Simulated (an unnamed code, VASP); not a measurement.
# Cross-check of PmCl between VASP and the unnamed code, part 2 of 2

One calculation is typed for both programs; each brings its own data sets and cutoff. How far apart do they land? The cell is invented: As first built, before any earlier steps moved the atoms (in the runner's words): it takes the PmI structure with some of its atoms replaced by other elements, volume scaled by an estimate. It may not be a known or stable phase. The cell is taken from a series of VASP runs on this material, whose earlier steps may have relaxed, scaled or displaced it; both programs get it as it stands. Other levels of theory on this material are compared in a session of their own.

VASP 6.6.1 and the unnamed code.

So far: Set-up; the unnamed code: band structure, LDA, spin-orbit coupling.

In doubt: a part-filled 4f shell, where there is one, can sit in one of many states, so energies may not be the lowest and differences between runs may mislead; derivatives with an open 4f shell can jump between states, which bears on forces and vibrations.

## (3) VASP: band structure, LDA, spin-orbit coupling

Level of this step: LDA, spin-orbit coupling, spin-polarised from a ferromagnetic start; plane waves and PAW (Pm, Cl); invented cell (VASP).

The same cell, functional (in two slightly different forms), mesh and smearing now go to VASP, with its own data sets and cutoff.

Lines of VASP's logs that name or quote its potential files are left out.

Contents of INCAR:

```
SYSTEM = PmCl
PREC = Accurate
ENCUT = 450
EDIFF = 1E-06
NELM = 100
ISMEAR = -1
SIGMA = 0.05
LREAL = .FALSE.
ALGO = Normal
GGA = CA
LNONCOLLINEAR = .TRUE.
MAGMOM = 0 0 4.653 0 0 -0.024
NBANDS = 34
GGA_COMPAT = .FALSE.
LASPH = .TRUE.
LSORBIT = .TRUE.
LORBMOM = .TRUE.
ISYM = -1
LMAXMIX = 6
LORBIT = 11
LWAVE = .FALSE.
LCHARG = .FALSE.
```

Contents of POSCAR:

```
PmCl
1.0
    3.5380209137      0.0000000000      0.0000000000
   -1.7690104568      3.0640163969      0.0000000000
    0.0000000000      0.0000000000      4.0269619329
Pm Cl
1 1
Direct
    0.0000000000      0.0000000000      0.0000000000
    0.3333333300      0.6666666700      0.5000000000
```

Contents of KPOINTS:

```
Automatic mesh
0
Gamma
6 6 5
0 0 0
```

Contents of KPOINTS_OPT:

```
Line mode
16
Line-mode
Reciprocal
  0.00000000   0.00000000   0.00000000 GAMMA
  0.50000000   0.00000000   0.00000000 M

  0.50000000   0.00000000   0.00000000 M
  0.33333333   0.33333333   0.00000000 K

  0.33333333   0.33333333   0.00000000 K
  0.00000000   0.00000000   0.00000000 GAMMA

  0.00000000   0.00000000   0.00000000 GAMMA
  0.00000000   0.00000000   0.50000000 A

  0.00000000   0.00000000   0.50000000 A
  0.50000000   0.00000000   0.50000000 L

  0.50000000   0.00000000   0.50000000 L
  0.33333333   0.33333333   0.50000000 H

  0.33333333   0.33333333   0.50000000 H
  0.00000000   0.00000000   0.50000000 A

  0.50000000   0.00000000   0.50000000 L
  0.50000000   0.00000000   0.00000000 M

  0.33333333   0.33333333   0.00000000 K
  0.33333333   0.33333333   0.50000000 H
```

The projector-augmented-wave data sets are Pm and Cl (PBE family, release 64).

Started as:

```sh
$ mpirun -np 1 vasp_ncl
```

Numbers of over 12 decimals in the logs are rounded to 6 here.

What it wrote:

```text
[banner, memory and clock lines left out]
running    1 mpi-ranks, on    1 nodes
 distrk:  each k-point on    1 cores,    1 groups
 distr:  one band on    1 cores,    1 groups

 POSCAR found type information on POSCAR PmCl
 POSCAR found :  2 types and       2 ions
|                                                                             |
|               ----> ADVICE to this user running VASP <----                  |
|                                                                             |
|     You enforced a specific xc type in the INCAR file but a different       |
|     [... a line on the potential file left out ...]
|     I HOPE YOU KNOW WHAT YOU ARE DOING!                                     |
|                                                                             |

 LDA part: xc-table for (Slater(with rela. corr.)+CA(PZ))
 , standard interpolation
 POSCAR, INCAR and KPOINTS ok, starting setup
 FFT: planning ... GRIDC
 FFT: planning ... GRID_SOFT
 FFT: planning ... GRID
 WAVECAR not read
 entering main loop
       N       E                     dE             d eps       ncg     rms          rms(c)
DAV:   1     0.229191849014E+03    0.22919E+03   -0.82999E+03 12400   0.183E+03
DAV:   2     0.322961418365E+02   -0.19690E+03   -0.17918E+03 14380   0.338E+02
DAV:   3    -0.938668588006E+01   -0.41683E+02   -0.38721E+02 16766   0.176E+02
DAV:   4    -0.130383873584E+02   -0.36517E+01   -0.34577E+01 22228   0.558E+01
DAV:   5    -0.132140644086E+02   -0.17568E+00   -0.17300E+00 21640   0.123E+01    0.353E+01
DAV:   6    -0.150265129016E+02   -0.18124E+01   -0.58861E+00 16212   0.273E+01    0.180E+01
DAV:   7    -0.170697373363E+02   -0.20432E+01   -0.24517E+01 18792   0.470E+01    0.382E+01
DAV:   8    -0.145013857329E+02    0.25684E+01   -0.83510E+00 20174   0.250E+01    0.143E+01
DAV:   9    -0.141958511756E+02    0.30553E+00   -0.19806E+00 19526   0.125E+01    0.380E+00
DAV:  10    -0.141897386905E+02    0.61125E-02   -0.10933E-01 22380   0.382E+00    0.202E+00
DAV:  11    -0.142015548446E+02   -0.11816E-01   -0.31946E-02 20812   0.124E+00    0.918E-01
DAV:  12    -0.142004630545E+02    0.10918E-02   -0.91895E-03 21806   0.873E-01    0.738E-01
DAV:  13    -0.142032916555E+02   -0.28286E-02   -0.56444E-03 20152   0.599E-01    0.584E-01
DAV:  14    -0.142023226916E+02    0.96896E-03   -0.55471E-03 20720   0.572E-01    0.299E-01
DAV:  15    -0.142022626788E+02    0.60013E-04   -0.20845E-03 20464   0.427E-01    0.112E-01
DAV:  16    -0.142022261840E+02    0.36495E-04   -0.12660E-04 23480   0.112E-01    0.552E-02
DAV:  17    -0.142022145567E+02    0.11627E-04   -0.12170E-04 20224   0.672E-02    0.384E-02
DAV:  18    -0.142022230166E+02   -0.84599E-05   -0.45701E-05 17488   0.452E-02    0.222E-02
DAV:  19    -0.142022212638E+02    0.17529E-05   -0.28935E-05 18280   0.374E-02    0.236E-02
DAV:  20    -0.142022204861E+02    0.77767E-06   -0.15470E-06 12720   0.143E-02
   1 F= -.14202220E+02 E0= -.14156671E+02  d E =-.910990E-01  mag=     0.0047    -0.0011     5.2300
 Start KPOINTS_OPT (optional k-point list driver)
k-point batch [1-144\144]
       N       E                     dE             ncg
DAV:   1     0.240414584091E+05   -0.54785E+05     9952
DAV:   2    -0.468741812860E+04   -0.28729E+05    11504
DAV:   3    -0.108717714200E+05   -0.61844E+04    13376
DAV:   4    -0.113717085994E+05   -0.49994E+03    17606
DAV:   5    -0.113985792682E+05   -0.26871E+02    17218
DAV:   6    -0.114007362800E+05   -0.21570E+01    17512
DAV:   7    -0.114008729029E+05   -0.13662E+00    17384
DAV:   8    -0.114008849086E+05   -0.12006E-01    17248
DAV:   9    -0.114008856971E+05   -0.78851E-03    17552
DAV:  10    -0.114008857645E+05   -0.67446E-04    15272
DAV:  11    -0.114008857686E+05   -0.41051E-05    10296
DAV:  12    -0.114008857693E+05   -0.67943E-06     9248
```

OUTCAR, selected parts (step 3):

```text
ion  position               nearest neighbor table
   1  0.000  0.000  0.000-   2 2.87   2 2.87   2 2.87   2 2.87   2 2.87   2 2.87
   2  0.333  0.667  0.500-   1 2.87   1 2.87   1 2.87   1 2.87   1 2.87   1 2.87

 Found    180 irreducible k-points:

   k-points           NKPTS =    180   k-points in BZ     NKDIM =    180   number of bands    NBANDS=     34

   dimension x,y,z NGX =    24 NGY =   24 NGZ =   28
   dimension x,y,z NGXF=    48 NGYF=   48 NGZF=   56

   ENCUT  =  450.0 eV  33.07 Ry    5.75 a.u.   6.12  6.12  6.97*2*pi/ulx,y,z

   NELECT =      22.0000    total number of electrons

 k-points in reciprocal lattice and weights: Automatic mesh
   0.00000000  0.00000000  0.00000000       0.006
   0.16666667  0.00000000  0.00000000       0.006
   0.33333333  0.00000000  0.00000000       0.006
   0.50000000  0.00000000  0.00000000       0.006
  -0.33333333  0.00000000  0.00000000       0.006
  -0.16666667 -0.00000000  0.00000000       0.006
   0.00000000  0.16666667  0.00000000       0.006
   0.16666667  0.16666667  0.00000000       0.006
   0.33333333  0.16666667  0.00000000       0.006
[...]
-0.33333333 -0.16666667 -0.20000000       0.006
  -0.16666667 -0.16666667 -0.20000000       0.006

 average (electrostatic) potential at core
       1 -73.5633       2 -90.1691

 E-fermi :   8.4290

 k-point     1 :       0.0000    0.0000    0.0000
  band No.  band energies     occupation
    ...
     20       8.0218      0.99971
     21       8.2723      0.95821
     22       8.2989      0.93091
     23       8.4076      0.60498
     24       8.4166      0.56166
     25       8.4431      0.42982
     26       9.0645      0.00000
     27       9.2643      0.00000
     28      10.5691      0.00000
     29      10.7301      0.00000
    ...

 k-point     2 :       0.1667    0.0000    0.0000
  band No.  band energies     occupation
    ...
     19       7.7143      1.00000
     20       8.0415      0.99957
     21       8.2119      0.98714
     22       8.3011      0.92809
     23       8.3615      0.79396
     24       8.4543      0.37586
     25       8.4993      0.19660
     26       9.5897      0.00000
     27       9.9813      0.00000
     28      10.2435      0.00000
    ...

 k-point     3 :       0.3333    0.0000    0.0000
  band No.  band energies     occupation
    ...
     18       7.6732      1.00000
     19       7.9544      0.99992
     20       8.0627      0.99934
     21       8.0999      0.99862
     22       8.3424      0.84951
     23       8.4482      0.40517
     24       8.4787      0.27011
     25       8.5544      0.07523
     26      10.2570      0.00000
     27      10.4747      0.00000
    ...

  Total        0.1131903      0.1082047      0.0464750     -0.0025745      0.0000020     -0.0004202
  in kB        4.1542314      3.9712530      1.7056929     -0.0944877      0.0000720     -0.0154218
  external PRESSURE =       3.2770591 kB  Pullay stress =       0.0000000 kB

  energy-cutoff  :      450.00
  volume of cell :       43.65
      direct lattice vectors                 reciprocal lattice vectors
     3.538020914  0.000000000  0.000000000     0.282643892  0.163184505  0.000000000
    -1.769010457  3.064016397  0.000000000     0.000000000  0.326369011  0.000000000
     0.000000000  0.000000000  4.026961933     0.000000000  0.000000000  0.248326162

 POSITION                                       TOTAL-FORCE (eV/Angst)
 -----------------------------------------------------------------------------------
      0.00000      0.00000      0.00000        -0.000047      0.000033     -0.000003
     -0.00000      2.04268      2.01348         0.000047     -0.000033      0.000003
 -----------------------------------------------------------------------------------
    total drift:                                0.000059     -0.000077     -0.000002

  FREE ENERGIE OF THE ION-ELECTRON SYSTEM (eV)
  ---------------------------------------------------
  free  energy   TOTEN  =       -14.2022204861 eV

  energy  without entropy=      -14.1111214441  energy(sigma->0) =      -14.15667097

 orbital moment (x)

 # of ion     p       d       f       tot
 ------------------------------------------------
  1        -0.000  -0.000  -0.003  -0.003
  2         0.000   0.000   0.000   0.000
 ------------------------------------------------
           -0.000  -0.000  -0.003  -0.003

 orbital moment (y)

 # of ion     p       d       f       tot
 ------------------------------------------------
  1         0.000   0.000   0.001   0.001
  2        -0.000   0.000   0.000  -0.000
 ------------------------------------------------
            0.000   0.000   0.001   0.001

 orbital moment (z)

 # of ion     p       d       f       tot
 ------------------------------------------------
  1        -0.003  -0.035  -2.492  -2.530
  2         0.001   0.000   0.000   0.001
 ------------------------------------------------
           -0.002  -0.035  -2.492  -2.530

 Spin-Orbit-Coupling matrix elements
 Ion:    1  E_soc:     -1.0326545
 Ion:    2  E_soc:     -0.0036735

 total charge
# of ion       s       p       d       f       tot
--------------------------------------------------
    1        1.996   5.523   0.547   4.497  12.562
    2        1.577   3.497   0.000   0.000   5.074
--------------------------------------------------
tot          3.573   9.020   0.547   4.497  17.637

 magnetization (x)
# of ion       s       p       d       f       tot
--------------------------------------------------
    1        0.000   0.000   0.000   0.004   0.004
    2       -0.000  -0.000   0.000   0.000  -0.000
--------------------------------------------------
tot          0.000   0.000   0.000   0.004   0.004

 magnetization (y)
# of ion       s       p       d       f       tot
--------------------------------------------------
    1       -0.000  -0.000  -0.000  -0.001  -0.001
    2        0.000   0.000   0.000   0.000   0.000
--------------------------------------------------
tot         -0.000  -0.000  -0.000  -0.001  -0.001

 magnetization (z)
# of ion       s       p       d       f       tot
--------------------------------------------------
    1        0.003   0.025   0.190   4.410   4.628
    2       -0.001  -0.022   0.000   0.000  -0.023
--------------------------------------------------
tot          0.002   0.003   0.190   4.410   4.605

[... 3 further parts left out ...]
```

The run ends at a pressure of 0.33 GPa.

## (4) Side by side

Known differences besides the potentials themselves: spin-orbit coupling enters by fully relativistic files in the unnamed code and inside the spheres in VASP; non-collinear GGA is multicollinear in the unnamed code and locally collinear in VASP; the two LDA forms differ slightly; the cutoff is 590 eV in the unnamed code and 450 eV in VASP; the unnamed code makes its cores anew for this functional, VASP keeps those of its PBE data sets; VASP's log shows a relativistic correction to its local exchange, the unnamed code's none; site moments are counted in spheres of each program's own size. Total energies have different zeros and are not compared.

Both answers:

| quantity | unnamed code | VASP | difference |
| --- | --- | --- | --- |
| pressure (GPa) | 0.69 | 0.33 | +0.36 |
| moment on Pm1, size (μB) | 4.42 | 4.63 | -0.21 |

Levels from 3 eV below to 2 eV above the Fermi level differ by 23 meV r.m.s. and 78 meV at most; each VASP level is matched to the nearest of the unnamed code, which flatters the figure a little. VASP's last cycles still show a density residual of 2e-03, so its state may not be settled.

## (5) Results

```
r.m.s. difference of levels near the Fermi level (band structure, LDA, spin-orbit coupling) : 23 meV
```

In words: The r.m.s. difference of levels near the Fermi level is 23 meV (band structure, LDA, spin-orbit coupling), within the 80 meV picked in this series as the mark of a large difference. 6 further runs of this series are not shown here. How closely two codes agree says nothing of how well the functional describes the real material.

[Lines on the potential files, build, host, timing and source positions are cut from VASP's logs without a mark.]

[Logs are printed without paths, hosts, clocks, repeated set-up lines and the standing remarks that a program may print on its own settings, such as how far it seeks lower states.]

[Hosts, paths, dates, database ids (printed as entryN), source tags and the programs' standing remarks are cut or masked in the printed files.]
